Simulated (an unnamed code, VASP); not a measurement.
# Cross-check of Ga2SbP (GaP0.40Sb0.60, zinc blende) between VASP and the unnamed code

One calculation is typed for both programs; each brings its own data sets. How far apart do they land? The cell is invented: As first built, before any earlier steps moved the atoms or strained the cell (in the runner's words): 1x1x1 conventional cells of the GaSb type (8 atoms: 2 P, 4 Ga, 2 Sb); Sb/P share their sites, the best of 600 random draws by like-pair counts in two shells; start lattice by linear mixing of the end members' cells; atoms moved at random by 0.02 A. It may not be a known or stable phase. The cell is taken from a series of runs on this material, whose earlier steps may have relaxed, scaled, displaced or heated it; both programs get it as it stands.

Program: the unnamed code. Level of theory: plane waves, with VASP 6.6.1 beside it; HSE06. Results are calculated unless marked as measured.

## (1) The starting structure

The structure is orthorhombic, space group Pmm2 (No. 25). Conventional cell: a = 4.127 Å, b = 4.149 Å, c = 5.901 Å, α = 90.00°, β = 90.00°, γ = 90.00°. Nearest to P lie 4 Ga at 2.45 Å. Ga has 2 P at 2.45 Å and 2 Sb at 2.64 Å nearest. Ga has 2 P at 2.45 Å and 2 Sb at 2.63 Å nearest. Nearest to Sb lie 4 Ga at 2.63 to 2.64 Å. It derives from GaSb. Farther neighbours are not listed.

Structure file:

```xyz
8
Lattice="5.9007 -0.0001 -0.0002 -0.0001 5.8515 -0.0155 -0.0002 -0.0155 5.8515" Properties=species:S:1:pos:R:3 pbc="T T T"
P     1.4645    1.4548    4.3871
P     1.4644    4.3883    1.4536
Ga    0.1564    0.0035    0.0023
Ga    0.1561    2.9216    2.9205
Ga    2.7902   -0.0042    2.9281
Ga    2.7902    2.9292   -0.0052
Sb    4.4117    1.4623    1.4612
Sb    4.4113    4.3804    4.3794
```

## (2) VASP: single point, HSE06

A single point takes one fixed geometry, so differences don't come from the geometry; what else differs is listed under the comparison.

Lines of VASP's logs that name or quote its potential files are left out.

The run reads the wave functions of an earlier VASP run, which isn't shown here.

The input, INCAR:

```
SYSTEM = Ga2SbP
PREC = Accurate
ENCUT = 400
EDIFF = 1E-06
NELM = 100
ISMEAR = -1
SIGMA = 0.01
LREAL = .FALSE.
ALGO = Normal
LHFCALC = .TRUE.
AEXX = 0.25
GGA = PE
HFSCREEN = 0.208
LASPH = .TRUE.
NBANDS = 44
PRECFOCK = Fast
LORBIT = 11
LWAVE = .FALSE.
LCHARG = .FALSE.
NCORE = 8
ISIF = 2
```

The input, POSCAR:

```
Ga2SbP
1.0
    5.9006600000     -0.0000800000     -0.0001800000
   -0.0000800000      5.8515400000     -0.0155500000
   -0.0001800000     -0.0155500000      5.8515400000
P Ga Sb
2 4 2
Direct
    0.2482200000      0.2506100000      0.7504000000
    0.2482000000      0.7506000000      0.2504200000
    0.0265000000      0.0006000000      0.0003900000
    0.0264700000      0.5006200000      0.5004300000
    0.4728800000      0.0006100000      0.5004100000
    0.4728700000      0.5005900000      0.0004500000
    0.7476800000      0.2505800000      0.2504000000
    0.7476200000      0.7505900000      0.7504300000
```

The input, KPOINTS:

```
Automatic mesh
0
Gamma
2 2 2
0 0 0
```

Potentials, in the order of the species: P, Ga_d and Sb (PBE family, release 64).

Started as:

```bash
$ mpirun -np 8 vasp_std
```

Numbers of over 12 decimals in the logs are rounded to 6 here.

The log of the run:

```text
[banner, memory and clock lines left out]
running    8 mpi-ranks, on    1 nodes
 distrk:  each k-point on    8 cores,    1 groups
 distr:  one band on    8 cores,    1 groups

 POSCAR found type information on POSCAR P GaSb
 POSCAR found :  3 types and       8 ions
|                                                                             |
|           W    W    AA    RRRRR   N    N  II  N    N   GGGG   !!!           |
|           W    W   A  A   R    R  NN   N  II  NN   N  G    G  !!!           |
|           W    W  A    A  R    R  N N  N  II  N N  N  G       !!!           |
|           W WW W  AAAAAA  RRRRR   N  N N  II  N  N N  G  GGG   !            |
|           WW  WW  A    A  R   R   N   NN  II  N   NN  G    G                |
|           W    W  A    A  R    R  N    N  II  N    N   GGGG   !!!           |
|                                                                             |
|     For optimal performance we recommend to set                             |
|       NCORE = 2 up to number-of-cores-per-socket                            |
|     NCORE specifies how many cores store one orbital (NPAR=cpu/NCORE).      |
|     This setting can greatly improve the performance of VASP for DFT.       |
|     The default, NCORE=1 might be grossly inefficient on modern             |
|     multi-core architectures or massively parallel machines. Do your        |
|     Unfortunately you need to use the default for GW and RPA                |
|     calculations (for HF NCORE is supported but not extensively tested      |
|     yet).                                                                   |
|                                                                             |

 LDA part: xc-table for (Slater+PW92), standard interpolation
 found WAVECAR, reading the header
 POSCAR, INCAR and KPOINTS ok, starting setup
 FFT: planning ... GRIDC
 FFT: planning ... GRID_SOFT
 FFT: planning ... GRID
 reading WAVECAR
 the WAVECAR file was read successfully
 initial charge from wavefunction
 entering main loop
       N       E                     dE             d eps       ncg     rms          rms(c)
DAV:   1    -0.381303280317E+02   -0.38130E+02   -0.68825E+00   968   0.212E+01    0.265E+01
DAV:   2    -0.381918962695E+02   -0.61568E-01   -0.44201E-01   912   0.503E+00    0.175E+01
DAV:   3    -0.381808583310E+02    0.11038E-01   -0.55665E-02   984   0.178E+00    0.109E+01
DAV:   4    -0.381775156241E+02    0.33427E-02   -0.88416E-03   920   0.595E-01    0.660E+00
DAV:   5    -0.381765074076E+02    0.10082E-02   -0.15635E-03   892   0.224E-01    0.396E+00
DAV:   6    -0.381762178942E+02    0.28951E-03   -0.33406E-04   848   0.120E-01    0.236E+00
DAV:   7    -0.381761261114E+02    0.91783E-04   -0.84957E-05   808   0.707E-02    0.140E+00
DAV:   8    -0.381760989567E+02    0.27155E-04   -0.24928E-05   828   0.434E-02    0.823E-01
DAV:   9    -0.381760939831E+02    0.49737E-05   -0.10684E-05   776   0.238E-02    0.482E-01
DAV:  10    -0.381760949631E+02   -0.98009E-06   -0.37441E-06   672   0.174E-02
   1 F= -.38176095E+02 E0= -.38176095E+02  d E =-.160254E-13
```

From OUTCAR (step 2):

```text
ion  position               nearest neighbor table
   1  0.248  0.251  0.750-   4 2.45   3 2.45   6 2.45   5 2.45
   2  0.248  0.751  0.250-   3 2.45   4 2.45   5 2.45   6 2.45
   3  0.026  0.001  0.000-   2 2.45   1 2.45   8 2.64   7 2.64
   4  0.026  0.501  0.500-   1 2.45   2 2.45   7 2.64   8 2.64
   5  0.473  0.001  0.500-   2 2.45   1 2.45   8 2.63   7 2.63
   6  0.473  0.501  0.000-   1 2.45   2 2.45   7 2.63   8 2.63
   7  0.748  0.251  0.250-   6 2.63   5 2.63   4 2.64   3 2.64
   8  0.748  0.751  0.750-   5 2.63   6 2.63   3 2.64   4 2.64

  LATTYP: Found a triclinic cell.
 ALAT       =     5.8515606620
 B/A-ratio  =     1.4179667151
 C/A-ratio  =     1.7337947356
 COS(alpha) =     0.0000139790
 COS(beta)  =     0.5736883388
 COS(gamma) =     0.7089833573

 Subroutine GETGRP returns: Found  1 space group operations
 (whereof  1 operations were pure point group operations)

The static configuration has the point symmetry C_1 .

 Found      8 irreducible k-points:

   k-points           NKPTS =      8   k-points in BZ     NKDIM =      8   number of bands    NBANDS=     44

   dimension x,y,z NGX =    40 NGY =   40 NGZ =   40
   dimension x,y,z NGXF=    80 NGYF=   80 NGZF=   80

   ENCUT  =  400.0 eV  29.40 Ry    5.42 a.u.   9.62  9.54  9.54*2*pi/ulx,y,z

   NELECT =      72.0000    total number of electrons

 k-points in reciprocal lattice and weights: Automatic mesh
   0.00000000  0.00000000  0.00000000       0.125
   0.50000000 -0.00000000  0.00000000       0.125
   0.00000000  0.50000000  0.00000000       0.125
   0.50000000  0.50000000 -0.00000000       0.125
   0.00000000  0.00000000  0.50000000       0.125
   0.50000000  0.00000000  0.50000000       0.125
   0.00000000  0.50000000  0.50000000       0.125
   0.50000000  0.50000000  0.50000000       0.125

  exchange ACFDT corr.  =         0.00000000  see jH, gK, PRB 81, 115126

 average (electrostatic) potential at core
       1 -80.5761       2 -80.5761       3 -58.9566       4 -58.9565       5 -58.9505
       6 -58.9506       7 -83.6108       8 -83.6108

 E-fermi :   4.5926

 k-point     1 :       0.0000    0.0000    0.0000
  band No.  band energies     occupation
    ...
     32       1.3285      2.00000
     33       1.6715      2.00000
     34       3.9550      2.00000
     35       4.2138      2.00000
     36       4.3008      2.00000
     37       4.9618      0.00000
     38       5.7397      0.00000
     39       5.9190      0.00000
     40       6.0275      0.00000
     41       6.0578      0.00000
    ...

 k-point     2 :       0.5000   -0.0000    0.0000
  band No.  band energies     occupation
    ...
     32       0.7837      2.00000
     33       1.5706      2.00000
     34       1.6321      2.00000
     35       3.0662      2.00000
     36       3.1555      2.00000
     37       5.9684      0.00000
     38       6.5699      0.00000
     39       7.7177      0.00000
     40       8.5367      0.00000
     41       8.8459      0.00000
    ...

 k-point     3 :       0.0000    0.5000    0.0000
  band No.  band energies     occupation
    ...
     32       0.9562      2.00000
     33       2.3129      2.00000
     34       2.3129      2.00000
     35       2.4684      2.00000
     36       2.4684      2.00000
     37       6.4190      0.00000
     38       6.4191      0.00000
     39       7.5626      0.00000
     40       7.5627      0.00000
     41       8.8493      0.00000
    ...

  Total       -3.4141797     -3.0178079     -3.0177241      0.0011854      0.2080421      0.0033772
  in kB      -27.0744149    -23.9311901    -23.9305256      0.0094004      1.6497723      0.0267808
  external PRESSURE =     -24.9787102 kB  Pullay stress =       0.0000000 kB

  energy-cutoff  :      400.00
  volume of cell :      202.04
      direct lattice vectors                 reciprocal lattice vectors
     5.900660000 -0.000080000 -0.000180000     0.169472568  0.000002331  0.000005219
    -0.000080000  5.851540000 -0.015550000     0.000002331  0.170896390  0.000454144
    -0.000180000 -0.015550000  5.851540000     0.000005219  0.000454144  0.170896390

 POSITION                                       TOTAL-FORCE (eV/Angst)
 -----------------------------------------------------------------------------------
      1.46451      1.45477      4.38705         0.040654     -0.000029      0.000449
      1.46444      4.38825      1.45363         0.041074      0.000221      0.000008
      0.15637      0.00350      0.00227        -0.284642     -0.000186     -0.000062
      0.15606      2.92161      2.92050        -0.284671     -0.000363     -0.000272
      2.79021     -0.00425      2.92807         0.160805     -0.000077     -0.000147
      2.79020      2.92918     -0.00524         0.160821      0.000134     -0.000390
      4.41174      1.46233      1.46119         0.082478      0.000200      0.000629
      4.41126      4.38038      4.37936         0.083481      0.000100     -0.000216
 -----------------------------------------------------------------------------------
    total drift:                               -0.000820      0.000236      0.000207

  FREE ENERGIE OF THE ION-ELECTRON SYSTEM (eV)
  ---------------------------------------------------
  free  energy   TOTEN  =       -38.1760949631 eV

  energy  without entropy=      -38.1760949631  energy(sigma->0) =      -38.17609496

 total charge
# of ion       s       p       d       tot
------------------------------------------
    1        1.010   1.483   0.000   2.494
    2        1.010   1.483   0.000   2.494
    3        0.821   0.764   9.995  11.580
    4        0.821   0.764   9.995  11.580
    5        0.822   0.767   9.995  11.584
    6        0.822   0.767   9.995  11.584
    7        1.121   1.615   0.028   2.764
    8        1.121   1.615   0.028   2.764
--------------------------------------------------
tot          7.550   9.258  40.035  56.843

[... 3 further parts left out ...]
```

The run ends at a pressure of -2.50 GPa, with forces up to 0.28 eV/Å.

(Continued in part 2 of 2.)

[Lines on the potential files, build, host, timing and source positions are cut from VASP's logs without a mark.]

[Logs are printed without paths, hosts, clocks, repeated set-up lines and the standing remarks that a program may print on its own settings, such as how far it seeks lower states.]

[Hosts, paths, dates, database ids (printed as entryN), source tags and the programs' standing remarks are cut or masked in the printed files.]

[VASP runs that did not converge can be left out without a line of their own.]
